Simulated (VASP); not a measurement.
# What goes wrong when the modes of SnS2 are computed with a bad input, part 3 of 3

Some phonon runs on SnS2 get a fault in the input on purpose. Which of them show, and how? The starting structure is a cell with measured lattice constants from the literature and the atomic positions of a computed structure of the Materials Project.

VASP 6.6.1.

Results so far: reference A2u 337.2 cm⁻¹; finite displacements, else as the reference A2u 337.2 cm⁻¹; a cutoff far too low A2u 354.4 cm⁻¹; a loose electronic threshold A2u 333.8 cm⁻¹.

### 6. Modes with a k mesh far too coarse

Level of this step: LDA; plane waves and PAW (Sn_d, S) (VASP).

A slip made on purpose: a k mesh far too coarse. Against step 2 the input has a 2×2×2 mesh (also changed: NELM and KPAR).

INCAR

```
SYSTEM = SnS2
PREC = Accurate
ENCUT = 450
EDIFF = 1E-08
NELM = 60
ISMEAR = 0
SIGMA = 0.03
LREAL = .FALSE.
ALGO = Normal
GGA = CA
NBANDS = 19
LORBIT = 11
LWAVE = .FALSE.
LCHARG = .FALSE.
IBRION = 8
LEPSILON = .TRUE.
LPEAD = .TRUE.
ISIF = 2
```

POSCAR

```
SnS2
1.0
    3.6315740732      0.0000000000      0.0000000000
   -1.8157870366      3.1450354031      0.0000000000
    0.0000000000      0.0000000000      5.6964194191
Sn S
1 2
Direct
    0.0000000000      0.0000000000      0.0000000000
    0.6666666667      0.3333333333      0.7424666717
    0.3333333333      0.6666666667      0.2575333283
```

KPOINTS

```
Automatic mesh
0
Gamma
2 2 2
0 0 0
```

Potentials, in the order of the species: Sn_d and S (LDA family, release 64).

Launch:

```console
> mpirun -np 4 vasp_std
```

The program printed:

```text
[banner, memory and clock lines left out]
running    4 mpi-ranks, on    1 nodes
[...]
LDA part: xc-table for (Slater(with rela. corr.)+CA(PZ))
 , standard interpolation
|                                                                             |
|           W    W    AA    RRRRR   N    N  II  N    N   GGGG   !!!           |
|           W    W   A  A   R    R  NN   N  II  NN   N  G    G  !!!           |
|           W    W  A    A  R    R  N N  N  II  N N  N  G       !!!           |
|           W WW W  AAAAAA  RRRRR   N  N N  II  N  N N  G  GGG   !            |
|           WW  WW  A    A  R   R   N   NN  II  N   NN  G    G                |
|           W    W  A    A  R    R  N    N  II  N    N   GGGG   !!!           |
|                                                                             |
|     The number of bands has been changed from the values supplied in        |
|     The orbitals not found in the WAVECAR file will be initialized with     |
|     random numbers, which is usually adequate. For correlated               |
[...]
RMM:  26    -0.103961875798E+00   -0.19035E-07   -0.34776E-07   391   0.132E-04    0.725E-08
 first order change of Fermi-energy   0.15220E-03
 force on displaced ion       2 direction 1 :  -4.715  -0.005   0.000
 Born effective charge ion    2 direction 1 :  -2.628   0.107  -0.000
 Linear response progress:
  Degree of freedom:   4/  4
       N       E                     dE             d eps       ncg     rms          rms(c)
RMM:   1    -0.122192731566E+00   -0.12219E+00    0.14813E-02   347   0.190E+00
RMM:   2    -0.120436694586E+00    0.17560E-02   -0.29190E-03   295   0.330E-01    0.174E-01
RMM:   3    -0.120568776008E+00   -0.13208E-03   -0.43343E-04   306   0.108E-01    0.763E-02
RMM:   4    -0.120723200240E+00   -0.15442E-03   -0.94103E-05   318   0.496E-02    0.340E-02
[...]
RMM:  10    -0.120749073475E+00    0.35663E-07    0.16520E-07   333   0.234E-04    0.159E-05
RMM:  11    -0.120749047835E+00    0.25640E-07   -0.16642E-07   340   0.191E-04    0.775E-06
RMM:  12    -0.120749048478E+00   -0.64319E-09   -0.98044E-08   340   0.176E-04    0.233E-06
 first order change of Fermi-energy  -0.96737E+00
 force on displaced ion       2 direction 3 :   0.000  -0.000  -7.650
 Born effective charge ion    2 direction 3 :  -0.000  -0.000  -1.143
 Born effective charges drift removed
 Linear response finished
```

Wall time 33 s (4 MPI ranks of AMD EPYC 7R43, shared host); peak memory 0.42 GiB.

Parts of OUTCAR (step 6):

```text
  Total        4.2669217      4.2669217     -2.7156893      0.0000000      0.0000000      0.0000000
  in kB      105.0758366    105.0758366    -66.8756887      0.0000000      0.0000000      0.0000000
  external PRESSURE =      47.7586615 kB  Pullay stress =       0.0000000 kB

 POSITION                                       TOTAL-FORCE (eV/Angst)
 -----------------------------------------------------------------------------------
      0.00000      0.00000      0.00000         0.000000      0.000000      0.000000
      1.81579      1.04835      4.22940        -0.000000      0.000000     -0.246434
     -0.00000      2.09669      1.46702         0.000000     -0.000000      0.246434
 -----------------------------------------------------------------------------------
    total drift:                               -0.000000      0.000000      0.000000

 MACROSCOPIC STATIC DIELECTRIC TENSOR (including local field effects in DFT)
 ------------------------------------------------------
           8.537845     0.000000     0.000000
           0.000000     8.537845    -0.000000
           0.000000     0.000000    10.678659
 ------------------------------------------------------

 MACROSCOPIC STATIC DIELECTRIC TENSOR IONIC CONTRIBUTION
 ------------------------------------------------------
          11.553207    -0.000000    -0.000000
          -0.000000    11.553207     0.000000
          -0.000000     0.000000     0.921665
 ------------------------------------------------------

[... 1 part as in an earlier step ...]

[... 1 further part left out ...]
```

With a k mesh far too coarse the modes are A2u 325.8, A1g 246.7, Eg 234.1, Eu 196.8 cm⁻¹; the largest shift is -61.6 cm⁻¹, in A1g, from the reference.

### 7. The runs compared

```tsv
run	A2u	A1g	Eg	Eu	method	core minutes
reference	337.2	308.3	212.4	205.9	perturbation theory	63.7
finite displacements, else as the reference	337.2	308.3	212.4	206.0	finite displacements	15.9
a cutoff far too low	354.4	345.7	235.1	226.1	perturbation theory	5.2
a loose electronic threshold	333.8	305.5	209.5	209.6	finite displacements	7.0
a k mesh far too coarse	325.8	246.7	234.1	196.8	perturbation theory	2.2
```

Modes are in cm⁻¹, degenerate ones as one, matched between runs by symmetry and order. A number in brackets counts the listed modes of one symmetry from the lowest. The symmetry labels come from an automatic analysis and can be wrong where levels nearly coincide. Core minutes are wall time times ranks of the run shown, on a shared host.

### 8. Outcome

```json
{
  "A2u, reference": "337.2 cm⁻¹",
  "Eu, reference": "205.9 cm⁻¹",
  "A2u, finite displacements, else as the reference": "337.2 cm⁻¹",
  "Eu, finite displacements, else as the reference": "206.0 cm⁻¹",
  "A2u, a cutoff far too low": "354.4 cm⁻¹",
  "Eu, a cutoff far too low": "226.1 cm⁻¹",
  "A2u, a loose electronic threshold": "333.8 cm⁻¹",
  "Eu, a loose electronic threshold": "209.6 cm⁻¹",
  "A2u, a k mesh far too coarse": "325.8 cm⁻¹",
  "Eu, a k mesh far too coarse": "196.8 cm⁻¹"
}
```

What this shows: Finished, but with signs in the output that stand out against the reference: a cutoff far too low, with modes off by up to +37 cm⁻¹, in A1g (signs: a pressure of -183.0 GPa on the undisplaced cell and forces of up to 0.07 eV/Å on the undisplaced atoms); a loose electronic threshold, with modes off by up to +3.6 cm⁻¹, in Eu (signs: a pressure of 0.2 GPa on the undisplaced cell and a translation at -5 cm⁻¹ instead of zero); a k mesh far too coarse, with modes off by up to -62 cm⁻¹, in A1g (signs: a pressure of 4.8 GPa on the undisplaced cell and forces of up to 0.25 eV/Å on the undisplaced atoms). Runs with finite displacements are held against the sound run of that kind. The dielectric constants and Born charges in the logs aren't compared here; at a small gap they can be far off, and in a run without a gap they mean nothing. The frequencies are harmonic, and the splitting of polar modes by their long-range field is left out. Further runs on this material are not shown.

[Lines on the potential files, build, host, timing and source positions are cut from VASP's logs without a mark.]

[Logs are printed without paths, hosts, clocks, repeated set-up lines and the standing remarks that a program may print on its own settings, such as how far it seeks lower states.]

[Hosts, paths, dates, database ids (printed as entryN), source tags and the programs' standing remarks are cut or masked in the printed files.]
